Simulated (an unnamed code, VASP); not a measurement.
## Cross-check of BaTe between VASP and the unnamed code

Aim: how closely do two programs agree when they are given the same cell, functional and k mesh? The cell is a member of a volume series, scaled by 0.985 from a relaxed one, so a pressure remains.

Program: the unnamed code. Level of theory: plane waves, with VASP 6.6.1 beside it; single point at LDA. Results are calculated unless marked as measured.

### Step 1. Set-up

Symmetry: Fm-3m, No. 225, cubic system. The conventional cell has a = 6.861 Å, b = 6.861 Å, c = 6.861 Å, α = 90.00°, β = 90.00°, γ = 90.00°. Nearest to Ba lie 6 Te at 3.43 Å. Nearest to Te lie 6 Ba at 3.43 Å. Farther neighbours and most contacts between anions are not listed.

### Step 2. The unnamed code: single point, LDA, volume scaled by 0.985

The unnamed code runs on its default PAW (the set named soft_2) files.

With cell and atoms fixed, the geometry can't cause a difference; cores, projectors, grids and the points listed under the comparison can.

The input, input.yaml:

```yaml
crystal:
  lattice:
    - [0.0, 3.43051329, 3.43051329]
    - [3.43051329, 0.0, 3.43051329]
    - [3.43051329, 3.43051329, 0.0]
  atoms:
    - { symbol: Ba, position: [0.0, 0.0, 0.0] }
    - { symbol: Te, position: [0.5, 0.5, 0.5] }
hamiltonian:
  xc: lda
  pseudopotentials: { kind: paw }
kpoints:
  mp_grid: { grid: [6, 6, 6] }
scf:
  occupations: { method: gaussian, width: 0.03 }
  n_extra_bands: 4
output:
  forces: true
  stress: true
  eigenvalues: true
```

The run is started by

```sh
$ dft run input.yaml --threads 2 --pin off --max-ram 4608MiB --backend cpu --events-out ev --progress --plain --runs-dir out
```

Numbers of over 12 decimals in the logs are rounded to 6 here.

Output:

```text
scf.n_extra_bands = 4 over 13 filled bands (N_el = 26.0): the run solves 17 bands
Engine: dft, aarch64-unknown-linux-gnu
Pseudopotentials: kind: paw
Pseudopotential: Ba, paw, valence charge 10, recommended cutoff 420 eV (normal), Ba.paw
Pseudopotential: Te, paw, valence charge 16, recommended cutoff 420 eV (normal), Te.paw
Functional definition: SPW92
  exchange = slater_x
  correlation = pw_c
Crystal: 2 atoms, lattice volume = 80.743 Å³
Basis set: ecut = 420 eV, 1591 PW (Γ)
Bands: 17, of which v1, the nominal top of the filled ones, is band 13 counted from 1 (12 counted from 0)
Symmetry: 48 space group operations
Space group: Fm-3m (ITA 225), of the structure as read, at distance tolerance 4.3e-5 Å
k-points: 16 of 216
Non-local potential: Ba, projectors of the file, l = 0: 3, l = 1: 2, l = 2: 2, l = 3: 2
Non-local potential: Te, projectors of the file, l = 0: 2, l = 1: 2, l = 2: 2, l = 3: 2
PAW form: soft (Blöchl's): semilocal exchange-correlation on the pseudo side does not see the compensation charge
PAW frozen core: Ba, regenerated for the run's functional, and the local potential with it (the file was generated under x = pbe(κ = 0.804, μ = 0.219515), c = pbe(β = 0.066725))
PAW frozen core: Te, regenerated for the run's functional, and the local potential with it (the file was generated under x = pbe(κ = 0.804, μ = 0.219515), c = pbe(β = 0.066725))
PAW one-centre angular grid: Ba, 194 points (default); XC on 64 Gauss nodes
PAW one-centre angular grid: Te, 590 points (default); XC on 64 Gauss nodes
Initial density: superposition of atomic densities (neutral atoms: chi_scale 0, normalization atom), corrected by the library's trained network
Initial wavefunctions: pseudopotential atomic-orbital guess
Functional: x = slater, c = lda
SCF iter   1: F=—  HF=-12610.409940 eV  |F-HF|=—  |Δ(HF+E_count)|=         —  Δρ=3.70e-3  dr2=6.05e-3  ethr=1.77e-3  ⟨swp⟩=9.1  Hψ=1807  notcnv=0
preconditioner: auto → none  [insulator: Δε(μ)=1.325 eV  Ē_g=11.216 eV  σ=0.030 eV  W_gap=1.00  n_scr=14 (ndim 8)  ℏωp=15.5 eV  f_vac=0.006  D(μ)=0.00/eV (n_scr^D=0)  ε∞_Penn≈2.9]
SCF iter   2: F=—  HF=-12610.407819 eV  |F-HF|=—  |Δ(HF+E_count)|=   2.12e-3  Δρ=1.73e-3  dr2=9.63e-4  ethr=2.33e-5  ⟨swp⟩=2.7  Hψ=633  notcnv=0
SCF iter   3: F=—  HF=-12610.407802 eV  |F-HF|=—  |Δ(HF+E_count)|=   1.61e-5  Δρ=4.09e-4  dr2=1.10e-4  ethr=3.70e-6  ⟨swp⟩=1.9  Hψ=320  notcnv=0
SCF iter   4: F=—  HF=-12610.407791 eV  |F-HF|=—  |Δ(HF+E_count)|=   1.19e-5  Δρ=4.43e-5  dr2=1.81e-6  ethr=4.23e-7  ⟨swp⟩=2.6  Hψ=448  notcnv=0
SCF iter   5: F=—  HF=-12610.407793 eV  |F-HF|=—  |Δ(HF+E_count)|=   2.00e-6  Δρ=1.23e-5  dr2=2.33e-7  ethr=6.97e-9  ⟨swp⟩=2.0  Hψ=480  notcnv=0
SCF iter   6: F=-12610.407792 eV  HF=-12610.407792 eV  |F-HF|=2.22e-8  |Δ(HF+E_count)|=   9.74e-8  Δρ=3.89e-6  dr2=2.15e-8  ethr=3.85e-10  ⟨swp⟩=6.2  Hψ=1346  notcnv=0
SCF 1 converged in 6 iterations: F = -12610.407792 eV  dr2 = 2.15e-8
  greatest PAW one-centre occupation: 0.999 electrons in one spin orbital (limit 2), on the Te atom at site 1 (counted from 0), in its partial waves of l = 2
SCF converged after 6 iterations
Free energy (F): -12610.407792 eV
Harris-Foulkes:  -12610.407792 eV  (|F-HF|=2.22e-8)
Internal energy: -12610.407792 eV  (E = F + TS)
E sigma→0 (E₀):  -12610.407792 eV
Fermi energy:    7.437076 eV
--- Per-component energies (eV) ---
  E_band       = -323.868836
  E_kinetic    = 352.132231
  E_local      = -1793.338116  (includes V_loc(G=0)·N_el)
  E_nonlocal   = -244.146397
  E_hartree    = 1013.103237
  E_xc         = -291.952474
  E_vxc        = -242.316050  (∫ρ·V_xc dr)
  E_paw        = -9568.424109  (= ΣΔE_a)
  E_vpaw       = -422.414673  (= ΣTr[D̂ρ^β])
  E_aug_tail   = -0.000208  (compensation charges beyond the density's cutoff)
  E_ewald      = -2078.743134
  E_core_change = 0.961177  (= ΣΔE_core)
  E_smearing   = -0.000000  (= −TS)
  E_closure    = 0.000000  (closes the sum)
  Σ components = -12610.407792   (vs F -12610.407792, Δ=0.00e0)
--- Forces (eV/Å), atoms counted from 1 ---
  atom   1  Ba    -0.00000000     0.00000000     0.00000000
  atom   2  Te     0.00000000    -0.00000000     0.00000000
  max |Σ_I F_I| component: 3.04e-29 eV/Å
--- Stress (GPa, compression-positive) ---
        0.085640      -0.000000       0.000000
       -0.000000       0.085640       0.000000
       -0.000000      -0.000000       0.085640
  P = ⅓ Tr σ = 0.0856 GPa (0.856 kbar)
--- Band table (eV; the first three rows and the last of 16) ---
  k-point 0: bands = [... 9 lower, -2.9610, 6.7596, 6.7596, 6.7596, 9.6339, 9.6339, 9.6339, 9.7471]
  k-point 1: bands = [... 9 lower, -2.7011, 5.9036, 6.3568, 6.3568, 9.6644, 9.9828, 9.9828, 10.8813]
  k-point 2: bands = [... 9 lower, -2.2406, 4.8115, 5.7874, 5.7874, 10.0834, 10.8879, 10.8879, 12.3174]
  k-point 15: bands = [... 9 lower, -2.5299, 5.6227, 5.7327, 6.0213, 9.2088, 11.2888, 11.6265, 12.2877]
```

Elapsed: 1.8 s, on 2 threads of Arm Neoverse N1, shared host; peak memory 0.32 GiB.

The run ends at a pressure of 0.09 GPa.

### Step 3. VASP: single point, LDA, volume scaled by 0.985

The same cell, functional (in two slightly different forms), mesh and smearing now go to VASP, with its own data sets and cutoff.

Lines of VASP's logs that name or quote its potential files are left out.

The input asks for a relaxation, which ended at its first step since no free force or stress exceeded the threshold; so it serves as a single point.

The input, INCAR:

```
SYSTEM = BaTe
PREC = Accurate
ENCUT = 500
EDIFF = 1E-06
NELM = 100
ISMEAR = 0
SIGMA = 0.03
LREAL = .FALSE.
ALGO = Normal
GGA = CA
NBANDS = 14
LORBIT = 11
LWAVE = .FALSE.
LCHARG = .FALSE.
KPAR = 4
IBRION = 2
NSW = 30
ISIF = 4
EDIFFG = -0.01
```

The input, POSCAR:

```
BaTe
1.0
    0.0000000000      3.4305132910      3.4305132910
    3.4305132910      0.0000000000      3.4305132910
    3.4305132910      3.4305132910      0.0000000000
Ba Te
1 1
Direct
    0.0000000000      0.0000000000      0.0000000000
    0.5000000000      0.5000000000      0.5000000000
```

The input, KPOINTS:

```
Automatic mesh
0
Gamma
6 6 6
0 0 0
```

Potentials, in the order of the species: Ba_sv and Te (LDA family, release 64).

The run is started by

```sh
$ mpirun -np 4 vasp_std
```

Output:

```text
[banner, memory and clock lines left out]
running    4 mpi-ranks, on    1 nodes
 distrk:  each k-point on    1 cores,    4 groups
 distr:  one band on    1 cores,    1 groups

 POSCAR found type information on POSCAR BaTe
 POSCAR found :  2 types and       2 ions
 LDA part: xc-table for (Slater(with rela. corr.)+CA(PZ))
 , standard interpolation
 POSCAR, INCAR and KPOINTS ok, starting setup
 FFT: planning ... GRIDC
 FFT: planning ... GRID_SOFT
 FFT: planning ... GRID
 WAVECAR not read
 entering main loop
       N       E                     dE             d eps       ncg     rms          rms(c)
DAV:   1     0.821358128742E+02    0.82136E+02   -0.62747E+03   448   0.931E+02
DAV:   2    -0.444865036036E+01   -0.86584E+02   -0.78570E+02   604   0.159E+02
DAV:   3    -0.963377553513E+01   -0.51851E+01   -0.51304E+01   600   0.427E+01
DAV:   4    -0.976123342366E+01   -0.12746E+00   -0.12743E+00   588   0.672E+00
DAV:   5    -0.976442355042E+01   -0.31901E-02   -0.31901E-02   638   0.806E-01    0.413E+00
DAV:   6    -0.963223009302E+01    0.13219E+00   -0.14630E-01   520   0.187E+00    0.268E+00
DAV:   7    -0.961006900390E+01    0.22161E-01   -0.95645E-02   544   0.158E+00    0.731E-01
DAV:   8    -0.960910079569E+01    0.96821E-03   -0.12334E-02   514   0.612E-01    0.156E-01
DAV:   9    -0.960914360441E+01   -0.42809E-04   -0.78926E-04   502   0.178E-01    0.525E-02
DAV:  10    -0.960912661603E+01    0.16988E-04   -0.76156E-05   552   0.562E-02    0.160E-02
DAV:  11    -0.960912909161E+01   -0.24756E-05   -0.33539E-05   514   0.290E-02    0.151E-02
DAV:  12    -0.960912861757E+01    0.47403E-06   -0.24645E-06   460   0.949E-03
   1 F= -.96091286E+01 E0= -.96091286E+01  d E =-.960913E+01
 curvature:   0.00 expect dE= 0.000E+00 dE for cont linesearch  0.000E+00
 trial: gam= 0.00000 g(F)=  0.619E-63 g(S)=  0.857E-33 ort = 0.000E+00 (trialstep = 0.100E+01)
 search vector abs. value=  0.100E-09
 reached required accuracy - stopping structural energy minimisation
```

OUTCAR, selected parts (step 3):

```text
ion  position               nearest neighbor table
   1  0.000  0.000  0.000-   2 3.43   2 3.43   2 3.43   2 3.43   2 3.43   2 3.43
   2  0.500  0.500  0.500-   1 3.43   1 3.43   1 3.43   1 3.43   1 3.43   1 3.43

  LATTYP: Found a face centered cubic cell.
 ALAT       =     6.8610265820

 Subroutine GETGRP returns: Found 48 space group operations
 (whereof 48 operations were pure point group operations)

The static configuration has the point symmetry O_h .

 Found     16 irreducible k-points:

   k-points           NKPTS =     16   k-points in BZ     NKDIM =     16   number of bands    NBANDS=     14

   dimension x,y,z NGX =    36 NGY =   36 NGZ =   36
   dimension x,y,z NGXF=    72 NGYF=   72 NGZF=   72

   ENCUT  =  500.0 eV  36.75 Ry    6.06 a.u.   8.85  8.85  8.85*2*pi/ulx,y,z

   NELECT =      16.0000    total number of electrons

 k-points in reciprocal lattice and weights: Automatic mesh
   0.00000000  0.00000000  0.00000000       0.005
   0.16666667  0.00000000  0.00000000       0.037
   0.33333333  0.00000000  0.00000000       0.037
   0.50000000  0.00000000  0.00000000       0.019
   0.16666667  0.16666667  0.00000000       0.028
   0.33333333  0.16666667  0.00000000       0.111
   0.50000000  0.16666667  0.00000000       0.111
  -0.33333333  0.16666667  0.00000000       0.111
  -0.16666667  0.16666667  0.00000000       0.056
[...]
-0.33333333  0.33333333  0.16666667       0.111
  -0.33333333  0.50000000  0.16666667       0.056

 average (electrostatic) potential at core
       1 -35.6734       2 -90.9248

 E-fermi :   2.6465

 k-point     1 :       0.0000    0.0000    0.0000
  band No.  band energies     occupation
    ...
      4      -9.5069      2.00000
      5      -7.2624      2.00000
      6       2.4834      2.00000
      7       2.4834      2.00000
      8       2.4834      2.00000
      9       5.2491      0.00000
     10       5.2491      0.00000
     11       5.2491      0.00000
     12       5.4171      0.00000
     13       5.9841      0.00000
    ...

 k-point     2 :       0.1667    0.0000    0.0000
  band No.  band energies     occupation
    ...
      4      -9.5104      2.00000
      5      -7.0033      2.00000
      6       1.5901      2.00000
      7       2.0441      2.00000
      8       2.0441      2.00000
      9       5.3198      0.00000
     10       5.6124      0.00000
     11       5.6124      0.00000
     12       6.5680      0.00000
     13       6.8278      0.00000
    ...

 k-point     3 :       0.3333    0.0000    0.0000
  band No.  band energies     occupation
    ...
      4      -9.5173      2.00000
      5      -6.5397      2.00000
      6       0.4658      2.00000
      7       1.4401      2.00000
      8       1.4401      2.00000
      9       5.7851      0.00000
     10       6.5406      0.00000
     11       6.5406      0.00000
     12       7.9678      0.00000
     13       8.6160      0.00000
    ...

  Total        0.2814615      0.2814615      0.2814615      0.0000000     -0.0000000      0.0000000
  in kB        5.5849878      5.5849878      5.5849878      0.0000000     -0.0000000      0.0000000
  external PRESSURE =       5.5849878 kB  Pullay stress =       0.0000000 kB

  energy-cutoff  :      500.00
  volume of cell :       80.74
      direct lattice vectors                 reciprocal lattice vectors
     0.000000000  3.430513291  3.430513291    -0.145750784  0.145750784  0.145750784
     3.430513291  0.000000000  3.430513291     0.145750784 -0.145750784  0.145750784
     3.430513291  3.430513291  0.000000000     0.145750784  0.145750784 -0.145750784

 POSITION                                       TOTAL-FORCE (eV/Angst)
 -----------------------------------------------------------------------------------
      0.00000      0.00000      0.00000        -0.000000      0.000000     -0.000000
      3.43051      3.43051      3.43051         0.000000     -0.000000      0.000000
 -----------------------------------------------------------------------------------
    total drift:                                0.000000      0.000000      0.000000

  FREE ENERGIE OF THE ION-ELECTRON SYSTEM (eV)
  ---------------------------------------------------
  free  energy   TOTEN  =        -9.6091286176 eV

  energy  without entropy=       -9.6091286176  energy(sigma->0) =       -9.60912862

 reached required accuracy - stopping structural energy minimisation

 total charge
# of ion       s       p       d       tot
------------------------------------------
    1        2.012   5.597   0.307   7.915
    2        1.350   2.144   0.005   3.499
--------------------------------------------------
tot          3.362   7.741   0.311  11.415

[... 3 further parts left out ...]
```

Harder data sets than Ba_sv exist (the GW ones), and pressures, volumes and forces can shift noticeably with them.

### Step 4. Comparison

Known differences besides the potentials themselves: the two LDA forms differ slightly; the data sets hold 26 valence electrons in the unnamed code (default PAW (the set named soft_2) files) and 16 in VASP; the cutoff is 420 eV in the unnamed code and 500 eV in VASP; VASP's log shows a relativistic correction to its local exchange, the unnamed code's none. Total energies have different zeros and are not compared.

The two programs side by side:

| quantity | unnamed code | VASP | difference |
| --- | --- | --- | --- |
| pressure (GPa) | 0.09 | 0.56 | -0.47 |
| gap on the k mesh (eV) | 1.355 | 1.252 | +0.103 |

A gap on the mesh is an upper bound, since the band edges may lie between its points.

### Step 5. What the set-up changes

Further runs change the set-up of one program: the unnamed code's method, potentials or start, or VASP's data sets, cutoff or form of LDA. The table gives the unnamed code less VASP for each quantity, since a change that brings one quantity closer may part another.

| run | pressure (GPa) | gap on the k mesh (eV) |
| --- | --- | --- |
| as above | -0.47 | 0.10 |
| cores kept as stored | -0.45 | 0.10 |
| unnamed code's all-electron LAPW method | -0.47 | 0.10 |
| unnamed code's larger PAW set (cutoff 430 eV) | -0.48 | 0.10 |
| norm-conserving potentials (cutoff 1120 eV) | -0.52 | 0.11 |

Wall times of the further runs, in the table's order: the unnamed code 2.3 s, the unnamed code 4.8 s, the unnamed code 2.5 s and the unnamed code 5.9 s, on 2 threads of Arm Neoverse N1, shared host.

### Step 6. The unnamed code: single point, LDA, volume scaled by 1.015

A single point gives forces, pressure and levels at one fixed geometry, so differences don't come from the geometry; what else differs is listed under the comparison. The cell compared in this pair holds 83.20 Å³, against 80.74 Å³ for the pair before.

The cell is a member of a volume series, scaled by 1.015 from a relaxed one, so a pressure remains.

input.yaml, the sections that differ from step 2:

```yaml
crystal:
  lattice:
    - [0.0, 3.46499312, 3.46499312]
    - [3.46499312, 0.0, 3.46499312]
    - [3.46499312, 3.46499312, 0.0]
  atoms:
    - { symbol: Ba, position: [0.0, 0.0, 0.0] }
    - { symbol: Te, position: [0.5, 0.5, 0.5] }
# hamiltonian, kpoints, scf, output: as in step 2
```

The run is started by

```sh
$ dft run input.yaml --threads 2 --pin off --max-ram 4608MiB --backend cpu --events-out ev --progress --plain --runs-dir out
```

Output:

```text
[...]
Crystal: 2 atoms, lattice volume = 83.203 Å³
Basis set: ecut = 420 eV, 1639 PW (Γ)
Bands: 17, of which v1, the nominal top of the filled ones, is band 13 counted from 1 (12 counted from 0)
Symmetry: 48 space group operations
[...]
k-points: 16 of 216
[...]
P = ⅓ Tr σ = -0.9167 GPa (-9.167 kbar)
--- Band table (eV; the first three rows and the last of 16) ---
  k-point 0: bands = [... 9 lower, -3.2209, 6.4350, 6.4350, 6.4350, 9.2933, 9.3260, 9.3260, 9.3260]
  k-point 1: bands = [... 9 lower, -2.9933, 5.6043, 6.0553, 6.0553, 9.3408, 9.6636, 9.6636, 10.4175]
  k-point 2: bands = [... 9 lower, -2.5801, 4.5503, 5.5129, 5.5129, 9.7468, 10.5383, 10.5383, 11.8484]
  k-point 15: bands = [... 9 lower, -2.8263, 5.3386, 5.4129, 5.7072, 8.9075, 10.9222, 11.2063, 11.8343]
[key lines of the parts left out:]
SCF converged after 6 iterations
Free energy (F): -12610.401198 eV
Fermi energy:    7.145245 eV
```

Run time: 1.9 s. Hardware: 2 threads; peak memory 0.32 GiB.

The run ends at a pressure of -0.92 GPa.

### Step 7. VASP: single point, LDA, volume scaled by 1.015

The same cell, functional (in two slightly different forms), mesh and smearing now go to VASP, with its own data sets and cutoff.

The input asks for a relaxation, which ended at its first step since no free force or stress exceeded the threshold; so it serves as a single point.

INCAR is that of step 3.

The input, POSCAR:

```
BaTe
1.0
    0.0000000000      3.4649931219      3.4649931219
    3.4649931219      0.0000000000      3.4649931219
    3.4649931219      3.4649931219      0.0000000000
Ba Te
1 1
Direct
    0.0000000000      0.0000000000      0.0000000000
    0.5000000000      0.5000000000      0.5000000000
```

KPOINTS is that of step 3.

The run is started by

```sh
$ mpirun -np 4 vasp_std
```

Output:

```text
[... set-up lines as in an earlier step ...]
 entering main loop
       N       E                     dE             d eps       ncg     rms          rms(c)
DAV:   1     0.820813473734E+02    0.82081E+02   -0.61832E+03   448   0.932E+02
DAV:   2    -0.445887377224E+01   -0.86540E+02   -0.80171E+02   582   0.158E+02
DAV:   3    -0.961880617193E+01   -0.51599E+01   -0.51163E+01   616   0.427E+01
DAV:   4    -0.976472620419E+01   -0.14592E+00   -0.14588E+00   578   0.748E+00
[...]
DAV:  10    -0.960932563436E+01    0.45145E-04   -0.12645E-04   538   0.692E-02    0.160E-02
DAV:  11    -0.960932883581E+01   -0.32014E-05   -0.41111E-05   508   0.316E-02    0.155E-02
DAV:  12    -0.960932817016E+01    0.66565E-06   -0.30628E-06   490   0.103E-02
   1 F= -.96093282E+01 E0= -.96093282E+01  d E =-.960933E+01
[...]
reached required accuracy - stopping structural energy minimisation
```

Parts of OUTCAR (step 7):

```text
  Total       -0.2553314     -0.2553314     -0.2553314     -0.0000000      0.0000000      0.0000000
  in kB       -4.9167440     -4.9167440     -4.9167440     -0.0000000      0.0000000      0.0000000
  external PRESSURE =      -4.9167440 kB  Pullay stress =       0.0000000 kB

 POSITION                                       TOTAL-FORCE (eV/Angst)
 -----------------------------------------------------------------------------------
      0.00000      0.00000      0.00000        -0.000000      0.000000     -0.000000
      3.46499      3.46499      3.46499         0.000000     -0.000000      0.000000
 -----------------------------------------------------------------------------------
    total drift:                                0.000000      0.000000      0.000000

  FREE ENERGIE OF THE ION-ELECTRON SYSTEM (eV)
  ---------------------------------------------------
  free  energy   TOTEN  =        -9.6093281702 eV

  energy  without entropy=       -9.6093281702  energy(sigma->0) =       -9.60932817

[... 2 parts as in an earlier step ...]

[... 2 further parts left out ...]
[key lines of the parts left out:]
E-fermi :   2.5107
```

### Step 8. Comparison

Both answers:

| quantity | unnamed code | VASP | difference |
| --- | --- | --- | --- |
| pressure (GPa) | -0.92 | -0.49 | -0.43 |
| gap on the k mesh (eV) | 1.420 | 1.324 | +0.096 |

A gap on the mesh is an upper bound, since the band edges may lie between its points.

### Step 9. What the set-up changes

Further runs change the set-up of one program: the unnamed code's method, potentials or start, or VASP's data sets, cutoff or form of LDA. The table gives the unnamed code less VASP for each quantity, since a change that brings one quantity closer may part another.

| run | pressure (GPa) | gap on the k mesh (eV) |
| --- | --- | --- |
| as above | -0.43 | 0.096 |
| cores kept as stored | -0.40 | 0.095 |
| unnamed code's all-electron LAPW method | -0.42 | 0.096 |
| unnamed code's larger PAW set (cutoff 430 eV) | -0.43 | 0.097 |
| norm-conserving potentials (cutoff 1120 eV) | -0.47 | 0.099 |

Wall times of the further runs, in the table's order: the unnamed code 1.9 s, the unnamed code 5.1 s, the unnamed code 3.1 s and the unnamed code 6.7 s, on 2 threads of Arm Neoverse N1, shared host.

(Part 1 of 2 ends here.)

[Lines on the potential files, build, host, timing and source positions are cut from VASP's logs without a mark.]

[Logs are printed without paths, hosts, clocks, repeated set-up lines and the standing remarks that a program may print on its own settings, such as how far it seeks lower states.]

[Hosts, paths, dates, database ids (printed as entryN), source tags and the programs' standing remarks are cut or masked in the printed files.]
